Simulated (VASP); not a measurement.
# LaSb in VASP: further runs

LaSb is run at these levels: PBEsol; tasks: single point.

Program: VASP 6.6.1. These are calculated values, not measurements. Logs are shortened: lines on timing, memory, paths and dates and some standing lists are left out, and cuts for length are marked.

**1. The cell of the first run**

It takes space group Fm-3m (No. 225, cubic). The conventional cell has a = 6.897 Å, b = 6.897 Å, c = 6.897 Å, α = 90.00°, β = 90.00°, γ = 90.00°. La (site symmetry m-3m) has 6 Sb at 3.45 Å within 4.5 Å. Sb (site symmetry m-3m) has 6 La at 3.45 Å within 4.5 Å.

**2. Single point, PBEsol**

Input file INCAR:

```
PREC = Accurate
ENCUT = 500
EDIFF = 1E-6
ISMEAR = 0
SIGMA = 0.05
LREAL = F
LASPH = T
NELM = 200
ALGO = Normal
ISIF = 2
LWAVE = F
LCHARG = F
GGA = PS
NBANDS = 15
GGA_COMPAT = F
LMAXMIX = 6
```

Input file KPOINTS:

```
regular mesh
0
Gamma
  10 10 10
```

Input file POSCAR:

```
LaSb
1.0
    0.0000000000      3.4483270570      3.4483270570
    3.4483270570      0.0000000000      3.4483270570
    3.4483270570      3.4483270570      0.0000000000
La Sb
1 1
Direct
    0.0000000000      0.0000000000      0.0000000000
    0.5000000000      0.5000000000      0.5000000000
```

Potentials or basis: VASP PAW PBE potentials, release 64 (La, Sb).

Started as:

```sh
> cat potpaw_PBE.64/La/POTCAR potpaw_PBE.64/Sb/POTCAR > POTCAR
> mpirun -np 1 vasp_std > vasp.out
```

OUTCAR:

```text
PREC = Accurate
   ENCUT = 500
   EDIFF = 1E-6
   ISMEAR = 0
   LREAL = F
   LASPH = T
   NELM = 200
   ISIF = 2
   GGA = PS

 ion  position               nearest neighbor table
   1  0.000  0.000  0.000-   2 3.45   2 3.45   2 3.45   2 3.45   2 3.45   2 3.45
   2  0.500  0.500  0.500-   1 3.45   1 3.45   1 3.45   1 3.45   1 3.45   1 3.45

  LATTYP: Found a face centered cubic cell.
 ALAT       =     6.8966541140

  Lattice vectors:

 A1 = (   0.0000000000,   3.4483270570,   3.4483270570)
 A2 = (   3.4483270570,   0.0000000000,   3.4483270570)
 A3 = (   3.4483270570,   3.4483270570,   0.0000000000)

Analysis of symmetry for initial positions (statically):
=====================================================================
 Subroutine PRICEL returns:
 Original cell was already a primitive cell.

 Routine SETGRP: Setting up the symmetry group for a
 face centered cubic supercell.

 Subroutine GETGRP returns: Found 48 space group operations
 (whereof 48 operations were pure point group operations)
 out of a pool of 48 trial point group operations.

The static configuration has the point symmetry O_h .

Analysis of symmetry for dynamics (positions and initial velocities):
=====================================================================
 Subroutine PRICEL returns:
 Original cell was already a primitive cell.

 Routine SETGRP: Setting up the symmetry group for a
 face centered cubic supercell.

 Subroutine GETGRP returns: Found 48 space group operations
 (whereof 48 operations were pure point group operations)
 out of a pool of 48 trial point group operations.

The dynamic configuration has the point symmetry O_h .

 Subroutine INISYM returns: Found 48 space group operations
 (whereof 48 operations are pure point group operations),
 and found     1 'primitive' translations

----------------------------------------------------------------------------------------

                                     Primitive cell

  volume of cell :      82.0078

  direct lattice vectors                    reciprocal lattice vectors
     0.000000000  3.448327057  3.448327057    -0.144997847  0.144997847  0.144997847
     3.448327057  0.000000000  3.448327057     0.144997847 -0.144997847  0.144997847
     3.448327057  3.448327057  0.000000000     0.144997847  0.144997847 -0.144997847

  length of vectors
     4.876670892  4.876670892  4.876670892     0.251143638  0.251143638  0.251143638

  position of ions in fractional coordinates (direct lattice)
     0.000000000  0.000000000  0.000000000
     0.500000000  0.500000000  0.500000000

  ion indices of the primitive-cell ions
   primitive index   ion index
                 1           1
                 2           2

----------------------------------------------------------------------------------------

 KPOINTS: regular mesh

Automatic generation of k-mesh.
 Grid dimensions read from file:
 generate k-points for:   10   10   10

 Generating k-lattice:

  Cartesian coordinates                     Fractional coordinates (reciprocal lattice)
    -0.014499785  0.014499785  0.014499785     0.100000000  0.000000000  0.000000000
     0.014499785 -0.014499785  0.014499785     0.000000000  0.100000000  0.000000000
     0.014499785  0.014499785 -0.014499785     0.000000000  0.000000000  0.100000000

  Length of vectors
     0.025114364  0.025114364  0.025114364

  Shift w.r.t. Gamma in fractional coordinates (k-lattice)
     0.000000000  0.000000000  0.000000000

 Subroutine IBZKPT returns following result:
 ===========================================

 Found     47 irreducible k-points:

 Following reciprocal coordinates:
            Coordinates               Weight
  0.000000  0.000000  0.000000      1.000000
  0.100000  0.000000  0.000000      8.000000
  0.200000  0.000000  0.000000      8.000000
  0.300000  0.000000  0.000000      8.000000
  0.400000  0.000000  0.000000      8.000000
  0.500000  0.000000  0.000000      4.000000
[... 16 lines left out ...]
  0.300000  0.300000  0.000000      6.000000
  0.400000  0.300000  0.000000     24.000000
 [... further k-points ...]
   k-points           NKPTS =     47   k-points in BZ     NKDIM =     47   number of bands    NBANDS=     15
   number of dos      NEDOS =    301   number of ions     NIONS =      2
   total plane-waves  NPLWV =  46656
   dimension x,y,z NGX =    36 NGY =   36 NGZ =   36
   dimension x,y,z NGXF=    72 NGYF=   72 NGZF=   72
   ions per type =               1   1
   NGX,Y,Z   is equivalent  to a cutoff of  12.27, 12.27, 12.27 a.u.
   NGXF,Y,Z  is equivalent  to a cutoff of  24.54, 24.54, 24.54 a.u.
 SYSTEM =  unknown system
   PREC   = accura    normal or accurate (medium, high low for compatibility)
   ISTART =      0    job   : 0-new  1-cont  2-samecut
   ICHARG =      2    charge: 1-file 2-atom 10-const
   ISPIN  =      1    spin polarized calculation?
   LNONCOLLINEAR =      F non collinear calculations
   LSORBIT =      F    spin-orbit coupling
   LASPH  =      T    aspherical Exc in radial PAW
   ENCUT  =  500.0 eV  36.75 Ry    6.06 a.u.   8.89  8.89  8.89*2*pi/ulx,y,z
   NELM   =    200;   NELMIN=  2; NELMDL= -5     # of ELM steps
   EDIFF  = 0.1E-05   stopping-criterion for ELM
   LREAL  =      F    real-space projection
   EDIFFG = 0.1E-04   stopping-criterion for IOM
   NSW    =      0    number of steps for IOM
   IBRION =     -1    ionic relax: 0-MD 1-quasi-New 2-CG
   NFREE  =      0    steps in history (QN), initial steepest desc. (CG)
   ISIF   =      2    stress and relaxation
   ISYM   =      2    0-nonsym 1-usesym 2-fastsym
   POTIM  = 0.5000    time-step for ionic-motion
   TEBEG  =    0.0;   TEEND  =   0.0 temperature during run
   PSTRESS=    0.0 pullay stress
   NELECT =      16.0000    total number of electrons
   NUPDOWN=      -1.0000    fix difference up-down
   EMIN   =  10.00;   EMAX   =-10.00  energy-range for DOS
   EFERMI =   0.00;   METHOD = LEGACY
   ISMEAR =     0;   SIGMA  =   0.05  broadening in eV -4-tet -1-fermi 0-gaus
   EFERMI_NEDOS =   21; number of points for ismear=-14 and -15
   IALGO  =     38    algorithm
   IMIX   =      4    mixing-type and parameters
     AMIX     =   0.40;   BMIX     =  1.00
     AMIX_MAG =   1.60;   BMIX_MAG =  1.00
  volume/ion in A,a.u.               =      41.00       276.71
  Fermi-wavevector in a.u.,A,eV,Ry     =   0.949503  1.794301 12.266415  0.901556
  Thomas-Fermi vector in A             =   2.077792
   LORBIT       =      0    0 simple, 1 ext, 2 COOP (PROOUT), +10 PAW based schemes
   GGA     = PS    functional components
   LHFCALC =     F    Hartree Fock is set to
   AEXX    =    0.0000 exact exchange contribution
   IVDW    =     0    specifies the selected vdW correction
   LEPSILON=     F    determine dielectric tensor
   LRPA    =     F    only Hartree local field effects (RPA)
 non-spin polarized calculation
 Gauss-broadening in eV      SIGMA  =   0.05
  energy-cutoff  :      500.00
  volume of cell :       82.01
 maximum number of plane-waves:      2102
   NGX = 17   NGY = 17   NGZ = 17

 number of electron      16.0000001 magnetization

 Free energy of the ion-electron system (eV)
  ---------------------------------------------------
  ext. energy  EPLUGINS =         0.00000000
  ---------------------------------------------------
  free energy    TOTEN  =       -11.99673286 eV

  energy without entropy =      -11.99658620  energy(sigma->0) =      -11.99665953

 E-fermi :   5.0313     XC(G=0):  -8.7898

 val. band max:        4.9981097711   @ k =   0.5000   0.5000   0.0000
 cond. band min:       5.0785504454   @ k =   0.4000   0.4000   0.0000
 fundamental gap:      0.0804406742
 Fermi energy:         5.0313347732

 k-point     1 :       0.0000    0.0000    0.0000
  band No.  band energies     occupation
      1     -28.1267      2.00000
      2     -11.6905      2.00000
      3     -11.6905      2.00000
      4     -11.6905      2.00000
      5      -3.5191      2.00000
      6       5.1072      0.03181
      7       5.1072      0.03181
      8       5.1072      0.03181
      9       6.2174      0.00000
     10       6.2174      0.00000
     11       6.2174      0.00000
     12       6.4939      0.00000
     13       6.7189      0.00000
     14       6.7201      0.00000
     15       6.7201      0.00000

 k-point     2 :       0.1000    0.0000    0.0000
  band No.  band energies     occupation
      1     -28.1260      2.00000
      2     -11.7053      2.00000
      3     -11.6913      2.00000
      4     -11.6913      2.00000
      5      -3.4499      2.00000
      6       4.6218      2.00000
      7       4.8512      2.00000
      8       4.8512      2.00000
      9       6.1999      0.00000
     10       6.2930      0.00000
     11       6.2930      0.00000
     12       6.5694      0.00000
     13       6.6731      0.00000
     14       6.6731      0.00000
     15       6.7208      0.00000

 k-point     3 :       0.2000    0.0000    0.0000
  band No.  band energies     occupation
      1     -28.1244      2.00000
      2     -11.7436      2.00000
      3     -11.6936      2.00000
      4     -11.6936      2.00000
      5      -3.2610      2.00000
      6       3.7503      2.00000
      7       4.3873      2.00000
      8       4.3873      2.00000
      9       6.1974      0.00000
     10       6.4306      0.00000
     11       6.4306      0.00000
     12       6.6468      0.00000
     13       6.6654      0.00000
     14       6.6654      0.00000
     15       6.7225      0.00000
[... 343 lines left out ...]
 k-point    23 :       0.3000    0.3000    0.0000
  band No.  band energies     occupation
      1     -28.1208      2.00000
      2     -11.7705      2.00000
      3     -11.7205      2.00000
      4     -11.7205      2.00000
      5      -3.0762      2.00000
      6       3.0542      2.00000
      7       4.6078      2.00000
      8       4.6078      2.00000
      9       5.3082      0.00000
     10       6.5984      0.00000
     11       6.6075      0.00000
     12       6.6075      0.00000
     13       6.6228      0.00000
     14       6.6706      0.00000
     15       6.9000      0.00000

 k-point    24 :       0.4000    0.3000    0.0000
  band No.  band energies     occupation
      1     -28.1195      2.00000
      2     -11.7876      2.00000
      3     -11.7288      2.00000
      4     -11.7250      2.00000
      5      -3.0115      2.00000
      6       3.0760      2.00000
      7       4.2721      2.00000
      8       4.4661      2.00000
      9       5.4425      0.00000
     10       6.5900      0.00000
     11       6.6077      0.00000
     12       6.6283      0.00000
     13       6.6284      0.00000
     14       6.6799      0.00000
     15       6.8313      0.00000

 [... further k-points ...]

------------------------ aborting loop because EDIFF is reached ----------------------------------------

  FORCE on cell =-STRESS in cart. coord.  units (eV):
  Direction    XX          YY          ZZ          XY          YZ          ZX
  --------------------------------------------------------------------------------------
  -------------------------------------------------------------------------------------
  Total       -3.8641752     -3.8641752     -3.8641752     -0.0000000     -0.0000000      0.0000000
  in kB      -75.4939316    -75.4939316    -75.4939316     -0.0000000     -0.0000000      0.0000000
  external PRESSURE =     -75.4939316 kB  Pullay stress =       0.0000000 kB

 VOLUME and BASIS-vectors are now :
 -----------------------------------------------------------------------------
  energy-cutoff  :      500.00
  volume of cell :       82.01
      direct lattice vectors                 reciprocal lattice vectors
     0.000000000  3.448327057  3.448327057    -0.144997847  0.144997847  0.144997847
     3.448327057  0.000000000  3.448327057     0.144997847 -0.144997847  0.144997847
     3.448327057  3.448327057  0.000000000     0.144997847  0.144997847 -0.144997847

 POSITION                                       TOTAL-FORCE (eV/Angst)
 -----------------------------------------------------------------------------------
      0.00000      0.00000      0.00000        -0.000000     -0.000000     -0.000000
      3.44833      3.44833      3.44833         0.000000      0.000000      0.000000
 -----------------------------------------------------------------------------------
    total drift:                                0.000000      0.000000      0.000000

  FREE ENERGIE OF THE ION-ELECTRON SYSTEM (eV)
  ---------------------------------------------------
  free  energy   TOTEN  =       -11.9967328591 eV

  energy  without entropy=      -11.9965861990  energy(sigma->0) =      -11.99665953
```

Run time: 35 s. Hardware: 1 thread of Intel Xeon 8481C, shared host; peak memory 0.25 GiB.

Results:

```
Free energy            : -11.9967 eV
Pressure               : -7.5 GPa
Band gap on the k mesh : zero (bands 8 and 9 overlap by 0.11 eV)
```

Caveat: the cell stands under tension; semilocal functionals underestimate gaps, and a narrow one can read as zero; the PAW data sets were made with another functional, which shifts forces and pressure a little; spin-orbit coupling is left out, which moves the levels of the heavy elements.

**3. Single point, PBEsol**

This run uses another cell than the first one, of 34.17 Å³/atom.

Input file INCAR:

```
ALGO = Normal
EDIFF = 1E-6
ENCUT = 500
GGA = PS
GGA_COMPAT = False
ISIF = 2
ISMEAR = 0
LASPH = True
LCHARG = True
LELF = True
LMAXMIX = 6
LREAL = False
LVHAR = True
LWAVE = False
NBANDS = 15
NELM = 200
PREC = Accurate
SIGMA = 0.05
```

Input file KPOINTS:

```
k-points
0
Gamma
  10 10 10
```

Input file POSCAR:

```
LaSb
1.0
    0.0000000000      3.2450000000      3.2450000000
    3.2450000000      0.0000000000      3.2450000000
    3.2450000000      3.2450000000      0.0000000000
La Sb
1 1
Direct
    0.0000000000      0.0000000000      0.0000000000
    0.4922958398      0.5077041602      0.5077041602
```

Potentials or basis: VASP PAW PBE potentials, release 64 (La, Sb).

Started as:

```sh
> cat potpaw_PBE.64/La/POTCAR potpaw_PBE.64/Sb/POTCAR > POTCAR
> mpirun -np 1 vasp_std > vasp.out
```

Run time: 2.9 min. Hardware: 1 thread of Intel Xeon 8481C, shared host; peak memory 0.3 GiB.

It converged, with:

| Quantity | Value |
| --- | --- |
| Free energy | -12.4039 eV |
| Pressure | -0.9 GPa |
| Largest force | 0.182 eV/Å |
| Band gap on the k mesh | zero (bands 8 and 9 overlap by 0.49 eV) |

Forces in eV/Å, atoms in the order of the input:
```
La   0.182  0.000  0.000
Sb  -0.182  0.000  0.000
```

Stress tensor (GPa, compression positive):
```
-0.83  0.00  0.00
 0.00 -0.98  0.00
 0.00  0.00 -0.98
```

Levels at points of the mesh, in eV from the Fermi level:
| k point | band 5 | band 6 | band 7 | band 8 | band 9 | band 10 | band 11 | band 12 |
| --- | --- | --- | --- | --- | --- | --- | --- | --- |
| (0.00, 0.00, 0.00) | -8.95 | 0.22 | 0.22 | 0.22 | 1.25 | 1.26 | 1.26 | 1.97 |
| (0.50, 0.00, 0.00) | -7.62 | -3.25 | -1.64 | -1.64 | 1.88 | 2.14 | 2.14 | 2.34 |
| (0.50, 0.50, 0.00) | -8.37 | -1.51 | -0.42 | -0.27 | -0.15 | 2.21 | 2.24 | 2.29 |
| (0.00, 0.50, 0.50) | -8.37 | -1.51 | -0.30 | -0.27 | -0.27 | 2.21 | 2.24 | 2.29 |

Caveat: semilocal functionals underestimate gaps, and a narrow one can read as zero; the PAW data sets were made with another functional, which shifts forces and pressure a little; spin-orbit coupling is left out, which moves the levels of the heavy elements.

The gap in the log of VASP goes by the Fermi energy; the results here count the filled bands.